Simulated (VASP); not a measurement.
# SrIn2 (P6_3/mmc) in VASP: further runs

Runs on SrIn2. Level: PBEsol. Tasks: single point.

Program: VASP 6.6.1. These are calculated values, not measurements. Logs are shortened: lines on timing, memory, paths and dates and some standing lists are left out, and cuts for length are marked.

## Step 1: The cell of the first run

Symmetry: P6_3/mmc, No. 194, hexagonal system. The conventional cell has a = 4.959 Å, b = 4.959 Å, c = 7.978 Å, α = 90.00°, β = 90.00°, γ = 120.00°. Sr (site symmetry -6m2) has 12 In at 3.29 to 3.71 Å and 2 Sr at 3.99 Å within 4.3 Å. In (site symmetry 3m) has 4 In at 2.96 to 3.25 Å and 6 Sr at 3.29 to 3.71 Å within 3.9 Å.

## Step 2: Single point, PBEsol

INCAR

```
PREC     = Accurate       # precision mode
ENCUT    = 520            # plane-wave cutoff, eV
EDIFF    = 1E-6           # SCF threshold, eV
ISMEAR   = -1             # smearing method
SIGMA    = 0.15           # smearing width, eV
LREAL    = F              # projectors in reciprocal space
LASPH    = T              # aspherical terms in the spheres
NELM     = 80             # most SCF steps
ALGO     = Normal         # electronic algorithm
ISIF     = 2              # what is computed and relaxed
LWAVE    = F              # write WAVECAR
LCHARG   = F              # write CHGCAR
GGA      = PS             # functional
NBANDS   = 45             # bands
```

KPOINTS

```
Automatic mesh
0
Gamma
  5 5 3
```

POSCAR

```
SrIn2
1.0
    4.9589342189      0.0000000000      0.0000000000
   -2.4794671045      4.2945630065      0.0000000000
    0.0000000000      0.0000000000      7.9777363165
Sr In
2 4
Direct
    0.0000000000      0.0000000000      0.7500000000
    0.0000000000      0.0000000000      0.2500000000
    0.3333333333      0.6666666667      0.9534883800
    0.6666666667      0.3333333333      0.4534883800
    0.3333333333      0.6666666667      0.5465116200
    0.6666666667      0.3333333333      0.0465116200
```

Potentials or basis: VASP PAW PBE potentials, release 64 (Sr_sv, In_d).

Launch:

```bash
> cat potpaw_PBE.64/Sr_sv/POTCAR potpaw_PBE.64/In_d/POTCAR > POTCAR
> mpirun -np 1 vasp_std > vasp.out
```

OUTCAR:

```text
PREC = Accurate
   ENCUT = 520
   EDIFF = 1E-6
   ISMEAR = -1
   LREAL = F
   LASPH = T
   NELM = 80
   ISIF = 2
   GGA = PS

 ion  position               nearest neighbor table
   1  0.000  0.000  0.750-   3 3.29   5 3.29   3 3.29   5 3.29   3 3.29   5 3.29   4 3.71   6 3.71
                             4 3.71   6 3.71   4 3.71   6 3.71   2 3.99   2 3.99
   2  0.000  0.000  0.250-   4 3.29   6 3.29   4 3.29   6 3.29   4 3.29   6 3.29   5 3.71   3 3.71
                             3 3.71   5 3.71   3 3.71   5 3.71   1 3.99   1 3.99
   3  0.333  0.667  0.953-   6 2.96   6 2.96   6 2.96   5 3.25   1 3.29   1 3.29   1 3.29   2 3.71
                             2 3.71   2 3.71
   4  0.667  0.333  0.453-   5 2.96   5 2.96   5 2.96   6 3.25   2 3.29   2 3.29   2 3.29   1 3.71
                             1 3.71   1 3.71
   5  0.333  0.667  0.547-   4 2.96   4 2.96   4 2.96   3 3.25   1 3.29   1 3.29   1 3.29   2 3.71
                             2 3.71   2 3.71
   6  0.667  0.333  0.047-   3 2.96   3 2.96   3 2.96   4 3.25   2 3.29   2 3.29   2 3.29   1 3.71
                             1 3.71   1 3.71

  LATTYP: Found a hexagonal cell.
 ALAT       =     4.9589342189
 C/A-ratio  =     1.6087602627

  Lattice vectors:

 A1 = (   4.9589342189,   0.0000000000,   0.0000000000)
 A2 = (  -2.4794671045,   4.2945630065,   0.0000000000)
 A3 = (   0.0000000000,   0.0000000000,   7.9777363165)

Analysis of symmetry for initial positions (statically):
=====================================================================
 Subroutine PRICEL returns:
 Original cell was already a primitive cell.

 Routine SETGRP: Setting up the symmetry group for a
 hexagonal supercell.

 Subroutine GETGRP returns: Found 24 space group operations
 (whereof 12 operations were pure point group operations)
 out of a pool of 24 trial point group operations.

The static configuration has the point symmetry D_3d.
 The point group associated with its full space group is D_6h.

Analysis of symmetry for dynamics (positions and initial velocities):
=====================================================================
 Subroutine PRICEL returns:
 Original cell was already a primitive cell.

 Routine SETGRP: Setting up the symmetry group for a
 hexagonal supercell.

 Subroutine GETGRP returns: Found 24 space group operations
 (whereof 12 operations were pure point group operations)
 out of a pool of 24 trial point group operations.

The dynamic configuration has the point symmetry D_3d.
 The point group associated with its full space group is D_6h.

 Subroutine INISYM returns: Found 24 space group operations
 (whereof 12 operations are pure point group operations),
 and found     1 'primitive' translations

----------------------------------------------------------------------------------------

                                     Primitive cell

  volume of cell :     169.8975

  direct lattice vectors                    reciprocal lattice vectors
     4.958934219  0.000000000  0.000000000     0.201656234  0.116426281  0.000000000
    -2.479467104  4.294563006  0.000000000     0.000000000  0.232852562  0.000000000
     0.000000000  0.000000000  7.977736316     0.000000000  0.000000000  0.125348841

  length of vectors
     4.958934219  4.958934214  7.977736316     0.232852562  0.232852562  0.125348841

  position of ions in fractional coordinates (direct lattice)
     0.000000000  0.000000000  0.750000000
     0.000000000  0.000000000  0.250000000
     0.333333333  0.666666667  0.953488380
     0.666666667  0.333333333  0.453488380
     0.333333333  0.666666667  0.546511620
     0.666666667  0.333333333  0.046511620

  ion indices of the primitive-cell ions
   primitive index   ion index
                 1           1
                 2           2
                 3           3
                 4           4
                 5           5
                 6           6

----------------------------------------------------------------------------------------

 KPOINTS: Automatic mesh

Automatic generation of k-mesh.
 Grid dimensions read from file:
 generate k-points for:    5    5    3

 Generating k-lattice:

  Cartesian coordinates                     Fractional coordinates (reciprocal lattice)
     0.040331247  0.023285256  0.000000000     0.200000000  0.000000000  0.000000000
     0.000000000  0.046570512  0.000000000     0.000000000  0.200000000  0.000000000
     0.000000000  0.000000000  0.041782947     0.000000000  0.000000000  0.333333333

  Length of vectors
     0.046570512  0.046570512  0.041782947

  Shift w.r.t. Gamma in fractional coordinates (k-lattice)
     0.000000000  0.000000000  0.000000000

 Subroutine IBZKPT returns following result:
 ===========================================

 Found     10 irreducible k-points:

 Following reciprocal coordinates:
            Coordinates               Weight
  0.000000  0.000000  0.000000      1.000000
  0.200000 -0.000000  0.000000      6.000000
  0.400000 -0.000000  0.000000      6.000000
  0.200000  0.200000  0.000000      6.000000
  0.400000  0.200000  0.000000      6.000000
  0.000000  0.000000  0.333333      2.000000
  0.200000 -0.000000  0.333333     12.000000
  0.400000 -0.000000  0.333333     12.000000
  0.200000  0.200000  0.333333     12.000000
  0.400000  0.200000  0.333333     12.000000
   k-points           NKPTS =     10   k-points in BZ     NKDIM =     10   number of bands    NBANDS=     45
   number of dos      NEDOS =    301   number of ions     NIONS =      6
   total plane-waves  NPLWV =  96000
   dimension x,y,z NGX =    40 NGY =   40 NGZ =   60
   dimension x,y,z NGXF=    80 NGYF=   80 NGZF=  120
   ions per type =               2   4
   NGX,Y,Z   is equivalent  to a cutoff of  13.41, 13.41, 12.50 a.u.
   NGXF,Y,Z  is equivalent  to a cutoff of  26.82, 26.82, 25.01 a.u.
 SYSTEM =  unknown system
   PREC   = accura    normal or accurate (medium, high low for compatibility)
   ISTART =      0    job   : 0-new  1-cont  2-samecut
   ICHARG =      2    charge: 1-file 2-atom 10-const
   ISPIN  =      1    spin polarized calculation?
   LNONCOLLINEAR =      F non collinear calculations
   LSORBIT =      F    spin-orbit coupling
   LASPH  =      T    aspherical Exc in radial PAW
   ENCUT  =  520.0 eV  38.22 Ry    6.18 a.u.   9.22  9.22 14.83*2*pi/ulx,y,z
   NELM   =     80;   NELMIN=  2; NELMDL= -5     # of ELM steps
   EDIFF  = 0.1E-05   stopping-criterion for ELM
   LREAL  =      F    real-space projection
   EDIFFG = 0.1E-04   stopping-criterion for IOM
   NSW    =      0    number of steps for IOM
   IBRION =     -1    ionic relax: 0-MD 1-quasi-New 2-CG
   NFREE  =      0    steps in history (QN), initial steepest desc. (CG)
   ISIF   =      2    stress and relaxation
   ISYM   =      2    0-nonsym 1-usesym 2-fastsym
   POTIM  = 0.5000    time-step for ionic-motion
   TEBEG  =    0.0;   TEEND  =   0.0 temperature during run
   PSTRESS=    0.0 pullay stress
   NELECT =      72.0000    total number of electrons
   NUPDOWN=      -1.0000    fix difference up-down
   EMIN   =  10.00;   EMAX   =-10.00  energy-range for DOS
   EFERMI =   0.00;   METHOD = LEGACY
   ISMEAR =    -1;   SIGMA  =   0.15  broadening in eV -4-tet -1-fermi 0-gaus
   EFERMI_NEDOS =   21; number of points for ismear=-14 and -15
   IALGO  =     38    algorithm
   IMIX   =      4    mixing-type and parameters
     AMIX     =   0.40;   BMIX     =  1.00
     AMIX_MAG =   1.60;   BMIX_MAG =  1.00
  volume/ion in A,a.u.               =      28.32       191.09
  Fermi-wavevector in a.u.,A,eV,Ry     =   1.229674  2.323747 20.573345  1.512098
  Thomas-Fermi vector in A             =   2.364552
   LORBIT       =      0    0 simple, 1 ext, 2 COOP (PROOUT), +10 PAW based schemes
   GGA     = PS    functional components
   LHFCALC =     F    Hartree Fock is set to
   AEXX    =    0.0000 exact exchange contribution
   IVDW    =     0    specifies the selected vdW correction
   LEPSILON=     F    determine dielectric tensor
   LRPA    =     F    only Hartree local field effects (RPA)
 non-spin polarized calculation
  energy-cutoff  :      520.00
  volume of cell :      169.90
 maximum number of plane-waves:      4595
 NGX is ok and might be reduce to    40
   NGX = 19   NGY = 19   NGZ = 29

 number of electron      71.9999973 magnetization

 Free energy of the ion-electron system (eV)
  ---------------------------------------------------
  ext. energy  EPLUGINS =         0.00000000
  ---------------------------------------------------
  free energy    TOTEN  =       -18.67756330 eV

  energy without entropy =      -18.57796435  energy(sigma->0) =      -18.62776383

 E-fermi :   5.7166     XC(G=0):  -9.8794

 val. band max:        5.6301081167   @ k =   0.0000   0.0000   0.0000
 cond. band min:       5.7173537083   @ k =   0.0000   0.0000   0.3333
 fundamental gap:      0.0872455915
 Fermi energy:         5.7165713544

 k-point     1 :       0.0000    0.0000    0.0000
  band No.  band energies     occupation
      1     -29.7778      2.00000
      2     -29.7646      2.00000
      3     -12.0413      2.00000
      4     -11.8860      2.00000
      5     -11.8860      2.00000
      6     -11.8562      2.00000
[... 37 lines left out ...]
     44       8.3433      0.00000
     45       9.0560      0.00000

 k-point     2 :       0.2000   -0.0000    0.0000
  band No.  band energies     occupation
      1     -29.7773      2.00000
      2     -29.7641      2.00000
      3     -12.0355      2.00000
      4     -11.9034      2.00000
      5     -11.8875      2.00000
      6     -11.8677      2.00000
[... 37 lines left out ...]
     44       9.1032      0.00000
     45       9.7342      0.00000

 k-point     3 :       0.4000   -0.0000    0.0000
  band No.  band energies     occupation
      1     -29.7764      2.00000
      2     -29.7634      2.00000
      3     -12.0271      2.00000
      4     -11.9294      2.00000
      5     -11.8898      2.00000
      6     -11.8874      2.00000
[... 325 lines left out ...]
     44       9.4100      0.00000
     45      10.0924      0.00000

 k-point    10 :       0.4000    0.2000    0.3333
  band No.  band energies     occupation
      1     -29.7729      2.00000
      2     -29.7664      2.00000
      3     -11.9668      2.00000
      4     -11.9164      2.00000
      5     -11.8985      2.00000
      6     -11.8950      2.00000
[... 37 lines left out ...]
     44       9.6333      0.00000
     45      10.4187      0.00000

------------------------ aborting loop because EDIFF is reached ----------------------------------------

  FORCE on cell =-STRESS in cart. coord.  units (eV):
  Direction    XX          YY          ZZ          XY          YZ          ZX
  --------------------------------------------------------------------------------------
  -------------------------------------------------------------------------------------
  Total        1.0863333      1.0863333      0.0232489      0.0000000      0.0000000      0.0000000
  in kB       10.2444031     10.2444031      0.2192431      0.0000000      0.0000000      0.0000000
  external PRESSURE =       6.9026831 kB  Pullay stress =       0.0000000 kB

 VOLUME and BASIS-vectors are now :
 -----------------------------------------------------------------------------
  energy-cutoff  :      520.00
  volume of cell :      169.90
      direct lattice vectors                 reciprocal lattice vectors
     4.958934219  0.000000000  0.000000000     0.201656234  0.116426281  0.000000000
    -2.479467104  4.294563006  0.000000000     0.000000000  0.232852562  0.000000000
     0.000000000  0.000000000  7.977736316     0.000000000  0.000000000  0.125348841

 POSITION                                       TOTAL-FORCE (eV/Angst)
 -----------------------------------------------------------------------------------
      0.00000      0.00000      5.98330         0.000000     -0.000000      0.000000
      0.00000      0.00000      1.99443         0.000000      0.000000      0.000000
      0.00000      2.86304      7.60668        -0.000000     -0.000000      0.057431
      2.47947      1.43152      3.61781        -0.000000      0.000000      0.057431
      0.00000      2.86304      4.35993        -0.000000     -0.000000     -0.057431
      2.47947      1.43152      0.37106         0.000000      0.000000     -0.057431
 -----------------------------------------------------------------------------------
    total drift:                                0.000000     -0.000000      0.000000

  FREE ENERGIE OF THE ION-ELECTRON SYSTEM (eV)
  ---------------------------------------------------
  free  energy   TOTEN  =       -18.6775633039 eV

  energy  without entropy=      -18.5779643490  energy(sigma->0) =      -18.62776383
```

Wall time 2.1 min (1 thread of Intel Xeon 8259CL, shared host); peak memory 0.33 GiB.

What came out:

```yaml
Free_energy: -18.6776 eV
Pressure: 0.7 GPa
Largest_force: 0.057 eV/Å
Band_gap_on_the_k_mesh: zero (bands 36 and 37 overlap by 0.61 eV)
```

Forces on the atoms (eV/Å):
```
Sr   0.000  0.000  0.000
Sr   0.000  0.000  0.000
In   0.000  0.000  0.057
In   0.000  0.000  0.057
In   0.000  0.000 -0.057
In   0.000  0.000 -0.057
```

Stress tensor (GPa, compression positive):
```
1.02 0.00 0.00
0.00 1.02 0.00
0.00 0.00 0.02
```

Levels at points of the mesh, in eV from the Fermi level:
```tsv
k point	band 34	band 35	band 36	band 37	band 38	band 39
(0.00, 0.00, 0.00)	-0.09	0.39	0.65	0.88	0.88	1.01
```

Caveat: the PAW data sets were made with another functional, which shifts forces and pressure a little; spin-orbit coupling is left out, which moves the levels of the heavy elements.

## Step 3: Single point, PBEsol

This run uses another cell than the first one, of 29.21 Å³/atom.

INCAR

```
SYSTEM = SrIn2
  PREC = Accurate
  ENCUT = 520
  EDIFF = 1E-7
  ISMEAR = -1
  SIGMA = 0.15
  LREAL = .False.
  LASPH = .True.
  NELM = 100
  ALGO = Normal
  ISIF = 2
  LWAVE = .False.
  LCHARG = .False.
  GGA = PS
  NBANDS = 45
```

KPOINTS

```
regular mesh
0
Gamma
  5 5 3
  0 0 0
```

Changes to POSCAR since step 2:

```diff
@@ -2,5 +2,5 @@
 1.0
-    4.9589342189      0.0000000000      0.0000000000
-   -2.4794671045      4.2945630065      0.0000000000
-    0.0000000000      0.0000000000      7.9777363165
+    5.0105935015      0.0000000000      0.0000000000
+   -2.5052967458      4.3393012575      0.0000000000
+    0.0000000000      0.0000000000      8.0608437175
 Sr In
```

Potentials or basis: VASP PAW PBE potentials, release 64 (Sr_sv, In_d).

Launch:

```bash
> cat potpaw_PBE.64/Sr_sv/POTCAR potpaw_PBE.64/In_d/POTCAR > POTCAR
> mpirun -np 1 vasp_std > vasp.out
```

Wall time 2.6 min (1 thread of Intel Xeon 8259CL, shared host); peak memory 0.33 GiB.

Results (log left out):

```yaml
Free_energy: -18.6810 eV
Pressure: -0.6 GPa
Largest_force: 0.050 eV/Å
Band_gap_on_the_k_mesh: zero (bands 36 and 37 overlap by 0.41 eV)
```

Forces on the atoms (eV/Å):
```
Sr   0.000  0.000  0.000
Sr   0.000  0.000  0.000
In   0.000  0.000  0.050
In   0.000  0.000  0.050
In   0.000  0.000 -0.050
In   0.000  0.000 -0.050
```

Stress tensor (GPa, compression positive):
```
-0.37  0.00  0.00
 0.00 -0.37  0.00
 0.00  0.00 -0.96
```

Levels at points of the mesh, in eV from the Fermi level:
```tsv
k point	band 32	band 33	band 34	band 35	band 36	band 37	band 38	band 39	band 40	band 41
(0.00, 0.00, 0.00)	-1.02	-1.02	-0.15	0.43	0.46	0.87	0.87	1.03	1.03	1.73
```

Caveat: the PAW data sets were made with another functional, which shifts forces and pressure a little; spin-orbit coupling is left out, which moves the levels of the heavy elements.

## Step 4: Single point, PBEsol

This run uses another cell than the first one, of 30.10 Å³/atom.

INCAR

```
SYSTEM = SrIn2
ALGO = Normal
EDIFF = 1E-6
ENCUT = 520
GGA = PS
ISIF = 2
ISMEAR = -1
LASPH = .TRUE.
LCHARG = .TRUE.
LELF = .TRUE.
LREAL = .FALSE.
LVHAR = .TRUE.
LWAVE = .FALSE.
NBANDS = 45
NELM = 80
PREC = Accurate
SIGMA = 0.15
```

KPOINTS

```
k-points
0
G
  5 5 3
  0 0 0
```

Changes to POSCAR since step 3:

```diff
@@ -2,5 +2,5 @@
 1.0
-    5.0105935015      0.0000000000      0.0000000000
-   -2.5052967458      4.3393012575      0.0000000000
-    0.0000000000      0.0000000000      8.0608437175
+    5.0612089828      0.0000000000      0.0000000000
+   -2.5306044864      4.3831355501      0.0000000000
+    0.0000000000      0.0000000000      8.1422718926
 Sr In
```

Launch:

```bash
> cat potpaw_PBE.64/Sr_sv/POTCAR potpaw_PBE.64/In_d/POTCAR > POTCAR
> mpirun -np 1 vasp_std > vasp.out
```

Run time: 2.8 min. Hardware: 1 thread of Intel Xeon 8259CL, shared host; peak memory 0.33 GiB.

Results (log left out):

- Free energy: -18.6459 eV
- Pressure: -1.6 GPa
- Largest force: 0.043 eV/Å
- Band gap on the k mesh: zero (bands 36 and 37 overlap by 0.41 eV)

Forces in eV/Å, atoms in the order of the input:
```
Sr   0.000  0.000  0.000
Sr   0.000  0.000  0.000
In   0.000  0.000  0.043
In   0.000  0.000  0.043
In   0.000  0.000 -0.043
In   0.000  0.000 -0.043
```

Stress tensor (GPa, compression positive):
```
-1.53  0.00  0.00
 0.00 -1.53  0.00
 0.00  0.00 -1.78
```

Levels at points of the mesh, in eV from the Fermi level:
```tsv
k point	band 32	band 33	band 34	band 35	band 36	band 37	band 38	band 39	band 40	band 41
(0.00, 0.00, 0.00)	-0.97	-0.97	-0.21	0.28	0.46	0.87	0.87	1.04	1.04	1.71
```

Caveat: the PAW data sets were made with another functional, which shifts forces and pressure a little; spin-orbit coupling is left out, which moves the levels of the heavy elements.

(Part 1 of 2 ends here.)
